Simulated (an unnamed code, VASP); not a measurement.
# AlCo: VASP beside the unnamed code, part 2 of 2

One calculation is typed for both programs; each brings its own data sets and cutoff. How far apart do they land?  The cell is taken from a series of runs on this material, whose earlier steps may have relaxed or scaled it; both programs get it as it stands.

VASP 6.6.1 and the unnamed code.

So far. Step 2 (unnamed code: single point, r2SCAN with rVV10): The run ends at a pressure of 0.53 GPa.

## (3) VASP: single point, r2SCAN with rVV10

Level of this step: r2SCAN with rVV10, spin-polarised from a ferromagnetic start; plane waves and PAW (Al_GW, Co_sv_GW) (VASP).

The same cell, functional, mesh and smearing now go to VASP, with its own data sets and cutoff.

Lines of VASP's logs that name or quote its potential files are left out.

File INCAR:

```
SYSTEM = AlCo
PREC = Accurate
ENCUT = 620
EDIFF = 1E-06
NELM = 100
ISMEAR = -1
SIGMA = 0.05
LREAL = .FALSE.
ALGO = Normal
METAGGA = R2SCAN
LUSE_VDW = .TRUE.
IVDW_NL = 2
BPARAM = 11.95
CPARAM = 0.0093
LASPH = .TRUE.
NBANDS = 18
ISPIN = 2
MAGMOM = -0.02 0.21
LMAXMIX = 4
LORBIT = 11
LWAVE = .FALSE.
LCHARG = .FALSE.
KPAR = 2
ISIF = 2
```

File POSCAR:

```
AlCo
1.0
    2.8169490000      0.0000000000      0.0000000000
    0.0000000000      2.8169490000      0.0000000000
    0.0000000000      0.0000000000      2.8169490000
Al Co
1 1
Direct
    0.0000000000      0.0000000000      0.0000000000
    0.5000000000      0.5000000000      0.5000000000
```

File KPOINTS:

```
Automatic mesh
0
Gamma
8 8 8
0 0 0
```

Potentials, in the order of the species: Al_GW and Co_sv_GW (PBE family, release 64).

Command:

```bash
$ mpirun -np 2 vasp_std
```

Numbers of over 12 decimals in the logs are rounded to 6 here.

What it wrote:

```text
[banner, memory and clock lines left out]
running    2 mpi-ranks, on    1 nodes
 distrk:  each k-point on    1 cores,    2 groups
 distr:  one band on    1 cores,    1 groups

 POSCAR found type information on POSCAR AlCo
 POSCAR found :  2 types and       2 ions
|                                                                             |
|               ----> ADVICE to this user running VASP <----                  |
|                                                                             |
|     You have switched on vdW-DFT.                                           |
|     This routine was written and supplied by Jiri Klimes. We recommend      |
|     that you carefully read and cite the following publications:            |
|       J. Klimes, D.R. Bowler, A. Michelides                                 |
|          J. Phys.: Cond Matt. 22 022201 (2010)                              |
|       J. Klimes, D.R. Bowler, A. Michelides                                 |
|          Phys. Rev. B. 83, 195131 (2011)                                    |
|     and references therein.                                                 |
|                                                                             |

|                                                                             |
|               ----> ADVICE to this user running VASP <----                  |
|                                                                             |
|     You enforced a specific xc type in the INCAR file but a different       |
|     [... a line on the potential file left out ...]
|     I HOPE YOU KNOW WHAT YOU ARE DOING!                                     |
|                                                                             |

 LDA part: xc-table for (None), standard interpolation
 POSCAR, INCAR and KPOINTS ok, starting setup
 FFT: planning ... GRIDC
 FFT: planning ... GRID_SOFT
 FFT: planning ... GRID
 WAVECAR not read
 entering main loop
       N       E                     dE             d eps       ncg     rms          rms(c)
Total rVV10 correction in eV:      0.5631241    22.1799682
Total rVV10 correction in eV:      0.5631241    22.1799682
DAV:   1     0.174914164625E+03    0.17491E+03   -0.14465E+04  3782   0.334E+03
DAV:   2    -0.188337370551E+02   -0.19375E+03   -0.18481E+03  3820   0.798E+02
DAV:   3    -0.312323618503E+02   -0.12399E+02   -0.12164E+02  4252   0.289E+02
DAV:   4    -0.316147195559E+02   -0.38236E+00   -0.38109E+00  4184   0.376E+01
DAV:   5    -0.316294896283E+02   -0.14770E-01   -0.14767E-01  4118   0.443E+00    0.223E+01
Total rVV10 correction in eV:      0.5117519    22.1799660
Total rVV10 correction in eV:      0.5117519    22.1799660
DAV:   6    -0.352361027500E+02   -0.36066E+01   -0.11227E+02  3770   0.628E+02    0.328E+01
Total rVV10 correction in eV:      0.5372263    22.1799637
Total rVV10 correction in eV:      0.5372263    22.1799637
DAV:   7    -0.215887642828E+02    0.13647E+02   -0.42939E+01  3712   0.376E+02    0.174E+00
Total rVV10 correction in eV:      0.5358779    22.1799652
Total rVV10 correction in eV:      0.5358779    22.1799652
DAV:   8    -0.216576234781E+02   -0.68859E-01   -0.66872E-01  4184   0.311E+01    0.165E+00
Total rVV10 correction in eV:      0.5325666    22.1799653
Total rVV10 correction in eV:      0.5325666    22.1799653
DAV:   9    -0.216480702999E+02    0.95532E-02   -0.13479E-01  4126   0.192E+01    0.734E-01
Total rVV10 correction in eV:      0.5333328    22.1799652
Total rVV10 correction in eV:      0.5333328    22.1799652
DAV:  10    -0.216422844267E+02    0.57859E-02   -0.75937E-03  4680   0.372E+00    0.224E-01
Total rVV10 correction in eV:      0.5336909    22.1799652
Total rVV10 correction in eV:      0.5336909    22.1799652
DAV:  11    -0.216419206819E+02    0.36374E-03   -0.23570E-03  4352   0.257E+00    0.869E-02
Total rVV10 correction in eV:      0.5336410    22.1799653
Total rVV10 correction in eV:      0.5336410    22.1799653
DAV:  12    -0.216418786991E+02    0.41983E-04   -0.90612E-05  4734   0.375E-01    0.402E-02
Total rVV10 correction in eV:      0.5336124    22.1799653
Total rVV10 correction in eV:      0.5336124    22.1799653
DAV:  13    -0.216418705998E+02    0.80993E-05   -0.57016E-05  4120   0.436E-01    0.872E-03
Total rVV10 correction in eV:      0.5336194    22.1799653
Total rVV10 correction in eV:      0.5336194    22.1799653
DAV:  14    -0.216418729697E+02   -0.23699E-05   -0.26969E-06  2208   0.682E-02    0.580E-03
Total rVV10 correction in eV:      0.5336188    22.1799653
Total rVV10 correction in eV:      0.5336188    22.1799653
DAV:  15    -0.216418733669E+02   -0.39718E-06   -0.58469E-07  1808   0.206E-02
Total rVV10 correction in eV:      0.5336166    22.1799653
Total rVV10 correction in eV:      0.5336166    22.1799653
Total rVV10 correction in eV:      0.5336211    22.1799653
Total rVV10 correction in eV:      0.5336211    22.1799653
   1 F= -.21641873E+02 E0= -.21638571E+02  d E =-.660435E-02  mag=     0.0023
```

From OUTCAR (step 3):

```text
ion  position               nearest neighbor table
   1  0.000  0.000  0.000-   2 2.44   2 2.44   2 2.44   2 2.44   2 2.44   2 2.44   2 2.44   2 2.44

  LATTYP: Found a simple cubic cell.
 ALAT       =     2.8169490000

 Subroutine GETGRP returns: Found 48 space group operations
 (whereof 48 operations were pure point group operations)

The static configuration has the point symmetry O_h .

 Found     35 irreducible k-points:

   k-points           NKPTS =     35   k-points in BZ     NKDIM =     35   number of bands    NBANDS=     18

   dimension x,y,z NGX =    24 NGY =   24 NGZ =   24
   dimension x,y,z NGXF=    48 NGYF=   48 NGZF=   48

   ENCUT  =  620.0 eV  45.57 Ry    6.75 a.u.   5.72  5.72  5.72*2*pi/ulx,y,z

   NELECT =      20.0000    total number of electrons

 k-points in reciprocal lattice and weights: Automatic mesh
   0.00000000  0.00000000  0.00000000       0.002
   0.12500000  0.00000000  0.00000000       0.012
   0.25000000  0.00000000  0.00000000       0.012
   0.37500000  0.00000000  0.00000000       0.012
   0.50000000  0.00000000  0.00000000       0.006
   0.12500000  0.12500000  0.00000000       0.023
   0.25000000  0.12500000  0.00000000       0.047
   0.37500000  0.12500000  0.00000000       0.047
   0.50000000  0.12500000  0.00000000       0.023
[...]
0.50000000  0.50000000  0.37500000       0.012
   0.50000000  0.50000000  0.50000000       0.002

 average (electrostatic) potential at core
       1 -50.6121       2 -86.7434

 E-fermi :   9.2948

 spin component 1
 k-point     1 :       0.0000    0.0000    0.0000
  band No.  band energies     occupation
    ...
      6       6.0562      1.00000
      7       6.0562      1.00000
      8       8.1668      1.00000
      9       8.1668      1.00000
     10       8.1668      1.00000
     11      15.7311      0.00000
     12      15.7311      0.00000
     13      15.7311      0.00000
     14      18.4798      0.00000
     15      18.4798      0.00000
    ...

 k-point     2 :       0.1250    0.0000    0.0000
  band No.  band energies     occupation
    ...
      6       5.9979      1.00000
      7       6.1478      1.00000
      8       8.0056      1.00000
      9       8.0056      1.00000
     10       8.1838      1.00000
     11      13.4849      0.00000
     12      16.1647      0.00000
     13      16.1647      0.00000
     14      18.4309      0.00000
     15      20.5510      0.00000
    ...

 k-point     3 :       0.2500    0.0000    0.0000
  band No.  band energies     occupation
    ...
      6       5.5234      1.00000
      7       6.3795      1.00000
      8       7.6554      1.00000
      9       7.6554      1.00000
     10       8.2251      1.00000
     11      10.9762      0.00000
     12      17.3379      0.00000
     13      17.3379      0.00000
     14      18.2945      0.00000
     15      22.6862      0.00000
    ...

 k-point     4 :       0.3750    0.0000    0.0000
  band No.  band energies     occupation
    ...
      6       4.0480      1.00000
      7       6.6275      1.00000
      8       7.3471      1.00000
      9       7.3471      1.00000
     10       8.2670      1.00000
     11       9.7907      0.00005
     12      18.1257      0.00000
     13      19.0196      0.00000
     14      19.0196      0.00000
     15      23.8918      0.00000
    ...

 k-point     5 :       0.5000    0.0000    0.0000
  band No.  band energies     occupation
    ...
      6       1.9964      1.00000
      7       6.7354      1.00000
      8       7.2287      1.00000
      9       7.2287      1.00000
     10       8.2845      1.00000
     11       9.5603      0.00492
     12      18.0442      0.00000
     13      20.5741      0.00000
     14      20.5741      0.00000
     15      21.9648      0.00000
    ...

 k-point     6 :       0.1250    0.1250    0.0000
  band No.  band energies     occupation
    ...
      6       6.0551      1.00000
      7       6.1470      1.00000
      8       7.8234      1.00000
      9       7.9920      1.00000
     10       8.0609      1.00000
     11      13.4268      0.00000
     12      14.2841      0.00000
     13      16.5904      0.00000
     14      19.4711      0.00000
     15      21.8118      0.00000
    ...

  Total       -0.3244070     -0.3244070     -0.3244070      0.0000000      0.0000000      0.0000000
  in kB      -23.2521868    -23.2521868    -23.2521868      0.0000000      0.0000000      0.0000000
  external PRESSURE =     -23.2521868 kB  Pullay stress =       0.0000000 kB

  energy-cutoff  :      620.00
  volume of cell :       22.35
      direct lattice vectors                 reciprocal lattice vectors
     2.816949000  0.000000000  0.000000000     0.354994002  0.000000000  0.000000000
     0.000000000  2.816949000  0.000000000     0.000000000  0.354994002  0.000000000
     0.000000000  0.000000000  2.816949000     0.000000000  0.000000000  0.354994002

 POSITION                                       TOTAL-FORCE (eV/Angst)
 -----------------------------------------------------------------------------------
      0.00000      0.00000      0.00000         0.000000      0.000000      0.000000
      1.40847      1.40847      1.40847         0.000000      0.000000      0.000000
 -----------------------------------------------------------------------------------
    total drift:                                0.000000      0.000000     -0.000000

  FREE ENERGIE OF THE ION-ELECTRON SYSTEM (eV)
  ---------------------------------------------------
  free  energy   TOTEN  =       -21.6418733669 eV

  energy  without entropy=      -21.6352690158  energy(sigma->0) =      -21.63857119

 total charge
# of ion       s       p       d       f       tot
--------------------------------------------------
    1        0.453   0.559   0.138   0.000   1.150
    2        2.192   6.316   6.893   0.003  15.404
--------------------------------------------------
tot          2.645   6.875   7.031   0.003  16.553

 magnetization (x)
# of ion       s       p       d       f       tot
--------------------------------------------------
    1       -0.000  -0.000  -0.000   0.000  -0.000
    2       -0.000  -0.000   0.005  -0.000   0.005
--------------------------------------------------
tot         -0.000  -0.000   0.005  -0.000   0.004

[... 6 further parts left out ...]
```

The moments of the start collapse, so the state is non-magnetic; other starts or orders were not tried.

## (4) Differences

Known differences besides the PAW data sets themselves: VASP starts from the moments at which the unnamed code ended; VASP keeps PBE cores, the unnamed code makes them for the functional; the cutoff is 500 eV in the unnamed code and 620 eV in VASP; site moments are counted in spheres of each program's own size. Total energies have different zeros and are not compared.

Both answers:

| quantity | unnamed code | VASP | difference |
| --- | --- | --- | --- |
| pressure (GPa) | 0.53 | -2.33 | +2.85 |
| total moment (μB) | 0.14 | 0.00 | +0.14 |
| moment on Co2 (μB) | 0.21 | 0.01 | +0.21 |

By their total or site moments the two runs ended in different magnetic states; the other differences may follow from that, so they don't measure the programs' precision. The unnamed code's pressure holds a Pulay correction of 0.06 GPa; VASP's holds none.

## (5) Outcome

| Property | Result |
| --- | --- |
| difference in moment on Co2 (single point, r2SCAN with rVV10) | 0.21 μB |
| difference in pressure (single point, r2SCAN with rVV10) | 2.9 GPa |

What this shows: The difference in pressure is 2.9 GPa (single point, r2SCAN with rVV10), beyond the 1 GPa picked in this series as the mark of a large difference. The runs ended with unlike moments, so this pair says little about numerical agreement. Also far apart in the single point, r2SCAN with rVV10 pair: the difference in pressure, 2.9 GPa. No further run was made for the single point, r2SCAN with rVV10 pair, so its cause stays open. How closely two codes agree says nothing of how well the functional describes the real material.

[Lines on the potential files, build, host, timing and source positions are cut from VASP's logs without a mark.]

[Logs are printed without paths, hosts, clocks, repeated set-up lines and the standing remarks that a program may print on its own settings, such as how far it seeks lower states.]

[Hosts, paths, dates, database ids (printed as entryN), source tags and the programs' standing remarks are cut or masked in the printed files.]
